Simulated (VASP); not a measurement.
# Si3N4 (Nierite): NMR shieldings, part 2 of 3

Wanted: the shieldings and field gradients at the nuclei of Si3N4 (Nierite). The cell has space group P31c. The start is a cell from a database of measured crystal structures.

VASP 6.6.1, plane waves and PAW; the level of theory is named at each step.

So far. Step 2 (Ground state): The cell has a gap of 4.01 eV on this mesh and a pressure of -5.2 GPa, which holds the misfit of the given cell and coordinates with this functional, and any error of cutoff, mesh and data sets. Forces of up to 4.4 eV/Å remain in these settings, so the given coordinates are far from this level's minimum.

### 3. Shielding tensors

This step: chemical shifts by linear response (GIPAW), LDA; plane waves and PAW (Si, N) (VASP 6.6.1).

LCHIMAG computes the induced currents by linear response. It needs tightly converged orbitals and a cutoff well above the default; LEFG adds the field gradients at no cost.

INCAR

```
SYSTEM = Si3N4
PREC = Accurate
ENCUT = 520
EDIFF = 1E-08
NELM = 100
ISMEAR = 0
SIGMA = 0.01
LREAL = Auto
ALGO = Fast
GGA = CA
LWAVE = .FALSE.
LCHARG = .FALSE.
LCHIMAG = .TRUE.
LEFG = .TRUE.
DQ = 0.001
ICHIBARE = 1
LNMR_SYM_RED = .TRUE.
```

POSCAR

```
Si3N4
1.0
    7.7650000000      0.0000000000      0.0000000000
   -3.8825000000      6.7246872604      0.0000000000
    0.0000000000      0.0000000000      5.6275000000
Si N
12 16
Direct
    0.8342000000      0.0862000000      0.4832000000
    0.9138000000      0.7480000000      0.4832000000
    0.2520000000      0.1658000000      0.4832000000
    0.0862000000      0.8342000000      0.9832000000
    0.7480000000      0.9138000000      0.9832000000
    0.1658000000      0.2520000000      0.9832000000
    0.4894000000      0.5709000000      0.6904000000
    0.4291000000      0.9185000000      0.6904000000
    0.0815000000      0.5106000000      0.6904000000
    0.5709000000      0.4894000000      0.1904000000
    0.9185000000      0.4291000000      0.1904000000
    0.5106000000      0.0815000000      0.1904000000
    0.6908000000      0.0454000000      0.7300000000
    0.9546000000      0.6454000000      0.7300000000
    0.3546000000      0.3092000000      0.7300000000
    0.0454000000      0.6908000000      0.2300000000
    0.6454000000      0.9546000000      0.2300000000
    0.3092000000      0.3546000000      0.2300000000
    0.6512000000      0.6129000000      0.4780000000
    0.3871000000      0.0383000000      0.4780000000
    0.9617000000      0.3488000000      0.4780000000
    0.6129000000      0.6512000000      0.9780000000
    0.0383000000      0.3871000000      0.9780000000
    0.3488000000      0.9617000000      0.9780000000
    0.6666666667      0.3333333333      0.1340000000
    0.3333333333      0.6666666667      0.6340000000
    0.0000000000      0.0000000000      0.4710000000
    0.0000000000      0.0000000000      0.9710000000
```

KPOINTS

```
Automatic mesh
0
Gamma
3 3 4
0 0 0
```

Potentials, in the order of the species: Si and N (LDA family, release 64).

Run with:

```bash
> mpirun -np 8 vasp_std
```

What it wrote:

```text
[banner, memory and clock lines left out]
running    8 mpi-ranks, on    1 nodes
 distrk:  each k-point on    8 cores,    1 groups
 distr:  one band on    1 cores,    8 groups

 POSCAR found type information on POSCAR SiN
 POSCAR found :  2 types and      28 ions
 [... a notice as in an earlier step ...]

 LDA part: xc-table for (Slater(with rela. corr.)+CA(PZ))
 , standard interpolation
 POSCAR, INCAR and KPOINTS ok, starting setup
 FFT: planning ... GRIDC
 FFT: planning ... GRID_SOFT
 FFT: planning ... GRID
 WAVECAR not read
 entering main loop
       N       E                     dE             d eps       ncg     rms          rms(c)
DAV:   1     0.579286763112E+03    0.57929E+03   -0.63470E+04  1600   0.148E+03
DAV:   2    -0.230921017830E+03   -0.81021E+03   -0.77892E+03  2032   0.291E+02
DAV:   3    -0.281023776128E+03   -0.50103E+02   -0.49734E+02  1920   0.779E+01
DAV:   4    -0.282082619537E+03   -0.10588E+01   -0.10553E+01  2024   0.114E+01
DAV:   5    -0.282106723648E+03   -0.24104E-01   -0.24078E-01  1880   0.173E+00    0.411E+01
RMM:   6    -0.246800141509E+03    0.35307E+02   -0.13120E+02  1647   0.323E+01    0.191E+01
RMM:   7    -0.247447719953E+03   -0.64758E+00   -0.22534E+01  1844   0.127E+01    0.867E+00
RMM:   8    -0.247080807080E+03    0.36691E+00   -0.17595E+00  1868   0.486E+00    0.270E+00
RMM:   9    -0.247096815099E+03   -0.16008E-01   -0.54550E-01  1926   0.248E+00    0.761E-01
RMM:  10    -0.247101489923E+03   -0.46748E-02   -0.25569E-01  2061   0.131E+00    0.487E-01
RMM:  11    -0.247101005555E+03    0.48437E-03   -0.27589E-02  1981   0.526E-01    0.299E-01
RMM:  12    -0.247102824971E+03   -0.18194E-02   -0.15055E-02  1917   0.376E-01    0.202E-01
RMM:  13    -0.247101562083E+03    0.12629E-02   -0.94498E-03  1903   0.290E-01    0.691E-02
RMM:  14    -0.247101648887E+03   -0.86805E-04   -0.13208E-03  2039   0.110E-01    0.653E-02
RMM:  15    -0.247101575718E+03    0.73169E-04   -0.20084E-04  1948   0.456E-02    0.317E-02
RMM:  16    -0.247101570548E+03    0.51692E-05   -0.11318E-04  1919   0.316E-02    0.737E-03
RMM:  17    -0.247101572640E+03   -0.20911E-05   -0.18911E-05  2044   0.140E-02    0.726E-03
RMM:  18    -0.247101571787E+03    0.85285E-06   -0.35713E-06  2037   0.573E-03    0.431E-03
RMM:  19    -0.247101571593E+03    0.19379E-06   -0.78692E-07  1983   0.264E-03    0.328E-03
RMM:  20    -0.247101571500E+03    0.93401E-07   -0.67447E-07  1926   0.235E-03    0.238E-03
RMM:  21    -0.247101571510E+03   -0.10168E-07   -0.15788E-07  2079   0.117E-03    0.523E-04
RMM:  22    -0.247101571513E+03   -0.29831E-08   -0.22954E-08  1385   0.504E-04
ion   1
     0.0000000    -1.0230317    -0.3468857    -1.1815174    -3.3731610     1.0628082
     0.0000353    -1.0230317    -0.3468857    -1.1815174    -3.3731610     1.0628082
     0.0000487    -1.0230317    -0.3468857    -1.1815174    -3.3731610     1.0628082
     0.0000670    -1.0230317    -0.3468857    -1.1815174    -3.3731610     1.0628082
     0.0000923    -1.0230317    -0.3468857    -1.1815174    -3.3731610     1.0628082

     0.0000000    -6.3337425    -5.0295416    -7.3916591   -30.5589707     8.0006865
     0.0000353    -6.3337329    -5.0295330    -7.3916479   -30.5589210     8.0006739
     0.0000487    -6.3337270    -5.0295276    -7.3916410   -30.5588903     8.0006661
     0.0000670    -6.3337172    -5.0295187    -7.3916295   -30.5588391     8.0006531
     0.0000923    -6.3337008    -5.0295039    -7.3916104   -30.5587543     8.0006316

ion   2
     0.0000000    -0.4089030    -2.7478002    -1.1815174     1.9869924    -1.4173755
     0.0000353    -0.4089030    -2.7478002    -1.1815174     1.9869924    -1.4173755
     0.0000487    -0.4089030    -2.7478003    -1.1815174     1.9869924    -1.4173755
     0.0000670    -0.4089030    -2.7478003    -1.1815174     1.9869924    -1.4173755
     0.0000923    -0.4089030    -2.7478003    -1.1815174     1.9869924    -1.4173755

     0.0000000    -3.7619265   -23.9500741    -7.3916591    19.6351962    -9.4855252
     0.0000353    -3.7619204   -23.9500354    -7.3916479    19.6351638    -9.4855106
     0.0000487    -3.7619166   -23.9500115    -7.3916410    19.6351438    -9.4855016
     0.0000670    -3.7619103   -23.9499716    -7.3916295    19.6351105    -9.4854865
     0.0000923    -3.7618998   -23.9499056    -7.3916104    19.6350553    -9.4854616

ion   3
     0.0000000     1.4319347     3.0946860    -1.1815174     1.3861686     0.3545673
     0.0000353     1.4319347     3.0946860    -1.1815174     1.3861686     0.3545673
     0.0000487     1.4319347     3.0946860    -1.1815174     1.3861686     0.3545673
     0.0000670     1.4319347     3.0946860    -1.1815174     1.3861686     0.3545673
     0.0000923     1.4319347     3.0946860    -1.1815174     1.3861686     0.3545673

     0.0000000    10.0956690    28.9796158    -7.3916591    10.9237745     1.4848386
     0.0000353    10.0956533    28.9795684    -7.3916479    10.9237572     1.4848367
     0.0000487    10.0956436    28.9795391    -7.3916410    10.9237465     1.4848354
     0.0000670    10.0956274    28.9794903    -7.3916295    10.9237286     1.4848334
     0.0000923    10.0956006    28.9794095    -7.3916104    10.9236990     1.4848300

ion   4
     0.0000000    -1.4319347    -3.0946860    -1.1815174     1.3861686     0.3545673
     0.0000353    -1.4319347    -3.0946860    -1.1815174     1.3861686     0.3545673
     0.0000487    -1.4319347    -3.0946860    -1.1815174     1.3861686     0.3545673
     0.0000670    -1.4319347    -3.0946860    -1.1815174     1.3861686     0.3545673
     0.0000923    -1.4319347    -3.0946860    -1.1815174     1.3861686     0.3545673

     0.0000000   -10.0956690   -28.9796158    -7.3916591    10.9237745     1.4848386
     0.0000353   -10.0956533   -28.9795684    -7.3916479    10.9237572     1.4848367
     0.0000487   -10.0956436   -28.9795391    -7.3916410    10.9237465     1.4848354
     0.0000670   -10.0956274   -28.9794903    -7.3916295    10.9237286     1.4848334
     0.0000923   -10.0956006   -28.9794095    -7.3916104    10.9236990     1.4848300

ion   5
     0.0000000     1.0230317     0.3468857    -1.1815174    -3.3731610     1.0628082
     0.0000353     1.0230317     0.3468857    -1.1815174    -3.3731610     1.0628082
     0.0000487     1.0230317     0.3468857    -1.1815174    -3.3731610     1.0628082
     0.0000670     1.0230317     0.3468857    -1.1815174    -3.3731610     1.0628082
     0.0000923     1.0230317     0.3468857    -1.1815174    -3.3731610     1.0628082

     0.0000000     6.3337425     5.0295416    -7.3916591   -30.5589707     8.0006865
     0.0000353     6.3337329     5.0295330    -7.3916479   -30.5589210     8.0006739
[...]
RMM:   3    -0.454727236025E+03   -0.13125E+01   -0.17628E+00  4090   0.253E+00
RMM:   4    -0.454815557161E+03   -0.88321E-01   -0.22631E-01  4149   0.684E-01
RMM:   5    -0.454821916121E+03   -0.63590E-02   -0.93700E-03  4095   0.159E-01
RMM:   6    -0.454822450408E+03   -0.53429E-03   -0.14091E-03  4174   0.476E-02
RMM:   7    -0.454822494757E+03   -0.44349E-04   -0.63747E-05  3923   0.115E-02
RMM:   8    -0.454822498561E+03   -0.38033E-05   -0.94085E-06  3359   0.357E-03
RMM:   9    -0.454822498952E+03   -0.39140E-06   -0.60507E-07  2579   0.101E-03
RMM:  10    -0.454822498990E+03   -0.37584E-07   -0.88205E-08  1882   0.410E-04
RMM:  11    -0.454822498994E+03   -0.43032E-08   -0.65878E-09  1557   0.238E-04
BDIR= 3  IDIR= 1  IQ=  0
DAV:   1    -0.166227585005E+03   -0.16623E+03   -0.49120E-09  1616   0.263E-04
DAV:   2    -0.166227585006E+03   -0.14396E-09   -0.14361E-09  1680   0.141E-04
       N       E                     dE             d eps       ncg     rms
RMM:   1    -0.432441270734E+03   -0.43244E+03   -0.84677E+02  3730   0.619E+01
RMM:   2    -0.453414821038E+03   -0.20974E+02   -0.44417E+01  4076   0.129E+01
RMM:   3    -0.454728020829E+03   -0.13132E+01   -0.17700E+00  4091   0.253E+00
RMM:   4    -0.454815593895E+03   -0.87573E-01   -0.22244E-01  4147   0.681E-01
RMM:   5    -0.454821935167E+03   -0.63413E-02   -0.94491E-03  4095   0.159E-01
RMM:   6    -0.454822472170E+03   -0.53700E-03   -0.14163E-03  4174   0.476E-02
RMM:   7    -0.454822516648E+03   -0.44478E-04   -0.64294E-05  3925   0.115E-02
RMM:   8    -0.454822520406E+03   -0.37575E-05   -0.92300E-06  3357   0.355E-03
RMM:   9    -0.454822520794E+03   -0.38871E-06   -0.60461E-07  2577   0.101E-03
RMM:  10    -0.454822520832E+03   -0.37507E-07   -0.88039E-08  1879   0.409E-04
RMM:  11    -0.454822520836E+03   -0.42924E-08   -0.65722E-09  1556   0.238E-04
BDIR= 3  IDIR= 1  IQ=  1
DAV:   1    -0.166229110583E+03   -0.16623E+03   -0.12077E-01  2536   0.102E+00
DAV:   2    -0.166229844343E+03   -0.73376E-03   -0.73376E-03  2792   0.272E-01
DAV:   3    -0.166229857130E+03   -0.12787E-04   -0.12787E-04  2792   0.369E-02
DAV:   4    -0.166229857444E+03   -0.31454E-06   -0.31453E-06  2808   0.561E-03
DAV:   5    -0.166229857454E+03   -0.10134E-07   -0.10223E-07  2448   0.995E-04
DAV:   6    -0.166229857455E+03   -0.36653E-09   -0.42553E-09  1816   0.222E-04
       N       E                     dE             d eps       ncg     rms
RMM:   1    -0.432440624555E+03   -0.43244E+03   -0.84673E+02  3730   0.619E+01
RMM:   2    -0.453411978599E+03   -0.20971E+02   -0.44411E+01  4077   0.129E+01
RMM:   3    -0.454725092356E+03   -0.13131E+01   -0.17697E+00  4091   0.253E+00
RMM:   4    -0.454812678798E+03   -0.87586E-01   -0.22268E-01  4148   0.681E-01
RMM:   5    -0.454818995768E+03   -0.63170E-02   -0.94014E-03  4096   0.159E-01
RMM:   6    -0.454819528633E+03   -0.53287E-03   -0.14016E-03  4173   0.475E-02
RMM:   7    -0.454819572976E+03   -0.44343E-04   -0.64354E-05  3926   0.115E-02
RMM:   8    -0.454819576739E+03   -0.37625E-05   -0.92417E-06  3357   0.355E-03
RMM:   9    -0.454819577128E+03   -0.38896E-06   -0.60453E-07  2577   0.101E-03
RMM:  10    -0.454819577165E+03   -0.37542E-07   -0.88439E-08  1881   0.409E-04
RMM:  11    -0.454819577169E+03   -0.42657E-08   -0.65074E-09  1551   0.238E-04
BDIR= 3  IDIR= 2  IQ= -1
DAV:   1    -0.166221652212E+03   -0.16622E+03   -0.12069E-01  2560   0.102E+00
DAV:   2    -0.166222395460E+03   -0.74325E-03   -0.74324E-03  2792   0.272E-01
DAV:   3    -0.166222408473E+03   -0.13013E-04   -0.13013E-04  2768   0.372E-02
DAV:   4    -0.166222408823E+03   -0.35073E-06   -0.35072E-06  2840   0.591E-03
DAV:   5    -0.166222408834E+03   -0.10081E-07   -0.10203E-07  2408   0.102E-03
DAV:   6    -0.166222408834E+03   -0.65143E-09   -0.41854E-09  1808   0.225E-04
       N       E                     dE             d eps       ncg     rms
RMM:   1    -0.432457515270E+03   -0.43246E+03   -0.84688E+02  3727   0.619E+01
RMM:   2    -0.453402545044E+03   -0.20945E+02   -0.44123E+01  4073   0.129E+01
RMM:   3    -0.454748184424E+03   -0.13456E+01   -0.18423E+00  4093   0.254E+00
RMM:   4    -0.454836420704E+03   -0.88236E-01   -0.21871E-01  4140   0.680E-01
RMM:   5    -0.454843102945E+03   -0.66822E-02   -0.10456E-02  4099   0.163E-01
RMM:   6    -0.454843676305E+03   -0.57336E-03   -0.15068E-03  4169   0.484E-02
RMM:   7    -0.454843722658E+03   -0.46353E-04   -0.66687E-05  3930   0.116E-02
RMM:   8    -0.454843726546E+03   -0.38878E-05   -0.96390E-06  3351   0.360E-03
RMM:   9    -0.454843726942E+03   -0.39566E-06   -0.61266E-07  2579   0.102E-03
RMM:  10    -0.454843726979E+03   -0.37824E-07   -0.88769E-08  1891   0.411E-04
RMM:  11    -0.454843726984E+03   -0.43207E-08   -0.66574E-09  1551   0.238E-04
BDIR= 3  IDIR= 2  IQ=  0
DAV:   1    -0.166227585005E+03   -0.16623E+03   -0.49116E-09  1616   0.263E-04
DAV:   2    -0.166227585006E+03   -0.35394E-09   -0.14517E-09  1680   0.141E-04
       N       E                     dE             d eps       ncg     rms
RMM:   1    -0.432443441176E+03   -0.43244E+03   -0.84679E+02  3727   0.619E+01
RMM:   2    -0.453382214869E+03   -0.20939E+02   -0.44101E+01  4073   0.129E+01
RMM:   3    -0.454726119439E+03   -0.13439E+01   -0.18307E+00  4092   0.254E+00
RMM:   4    -0.454815180270E+03   -0.89061E-01   -0.22256E-01  4141   0.683E-01
RMM:   5    -0.454821898089E+03   -0.67178E-02   -0.10390E-02  4097   0.163E-01
RMM:   6    -0.454822470993E+03   -0.57290E-03   -0.15091E-03  4170   0.485E-02
RMM:   7    -0.454822517301E+03   -0.46308E-04   -0.66529E-05  3928   0.116E-02
RMM:   8    -0.454822521185E+03   -0.38839E-05   -0.96381E-06  3353   0.360E-03
RMM:   9    -0.454822521579E+03   -0.39432E-06   -0.60959E-07  2578   0.101E-03
RMM:  10    -0.454822521617E+03   -0.37589E-07   -0.87978E-08  1891   0.411E-04
RMM:  11    -0.454822521621E+03   -0.43175E-08   -0.66414E-09  1551   0.238E-04
BDIR= 3  IDIR= 2  IQ=  1
DAV:   1    -0.166232005650E+03   -0.16623E+03   -0.12068E-01  2544   0.102E+00
DAV:   2    -0.166232746741E+03   -0.74109E-03   -0.74109E-03  2800   0.272E-01
DAV:   3    -0.166232759370E+03   -0.12629E-04   -0.12629E-04  2752   0.369E-02
DAV:   4    -0.166232759751E+03   -0.38139E-06   -0.38124E-06  2856   0.599E-03
DAV:   5    -0.166232759761E+03   -0.98955E-08   -0.10012E-07  2400   0.102E-03
DAV:   6    -0.166232759762E+03   -0.47868E-09   -0.38574E-09  1792   0.222E-04
       N       E                     dE             d eps       ncg     rms
RMM:   1    -0.432429556348E+03   -0.43243E+03   -0.84668E+02  3727   0.619E+01
RMM:   2    -0.453359025965E+03   -0.20929E+02   -0.44072E+01  4073   0.129E+01
RMM:   3    -0.454702065929E+03   -0.13430E+01   -0.18288E+00  4092   0.254E+00
RMM:   4    -0.454791020793E+03   -0.88955E-01   -0.22223E-01  4141   0.683E-01
RMM:   5    -0.454797727945E+03   -0.67072E-02   -0.10370E-02  4098   0.163E-01
RMM:   6    -0.454798299547E+03   -0.57160E-03   -0.15056E-03  4170   0.485E-02
RMM:   7    -0.454798345742E+03   -0.46196E-04   -0.66385E-05  3929   0.116E-02
RMM:   8    -0.454798349616E+03   -0.38739E-05   -0.96084E-06  3351   0.359E-03
RMM:   9    -0.454798350010E+03   -0.39321E-06   -0.60778E-07  2582   0.101E-03
RMM:  10    -0.454798350047E+03   -0.37453E-07   -0.87648E-08  1889   0.410E-04
RMM:  11    -0.454798350051E+03   -0.43007E-08   -0.66125E-09  1552   0.238E-04
       N       E                     dE             d eps       ncg     rms
RLQ:   1    -0.277940461393E+01   -0.27794E+01   -0.54426E+00  3413   0.479E+00
RLQ:   2    -0.285991292469E+01   -0.80508E-01   -0.17173E-01  3994   0.797E-01
RLQ:   3    -0.286740596254E+01   -0.74930E-02   -0.11254E-02  4121   0.160E-01
RLQ:   4    -0.286774964625E+01   -0.34368E-03   -0.62950E-04  4080   0.380E-02
RLQ:   5    -0.286777492845E+01   -0.25282E-04   -0.56328E-05  3870   0.103E-02
RLQ:   6    -0.286777684969E+01   -0.19212E-05   -0.36210E-06  3237   0.271E-03
RLQ:   7    -0.286777704817E+01   -0.19848E-06   -0.43397E-07  2623   0.864E-04
RLQ:   8    -0.286777706873E+01   -0.20561E-07   -0.40166E-08  1880   0.340E-04
RLQ:   9    -0.286777707101E+01   -0.22748E-08   -0.46304E-09  1529   0.222E-04
```

Wall time 32 min (8 MPI ranks of Intel Xeon Platinum 8259CL at 2.50GHz (Skylake/Cascade Lake), shared host); peak memory 2.9 GiB; 4.2 h of CPU time.

(Continued in part 3 of 3.)

[Lines on the potential files, build, host, timing and source positions are cut from VASP's logs without a mark.]

[Logs are printed without paths, hosts, clocks, repeated set-up lines and the standing remarks that a program may print on its own settings, such as how far it seeks lower states.]

[Hosts, paths, dates, database ids (printed as entryN), source tags and the programs' standing remarks are cut or masked in the printed files.]
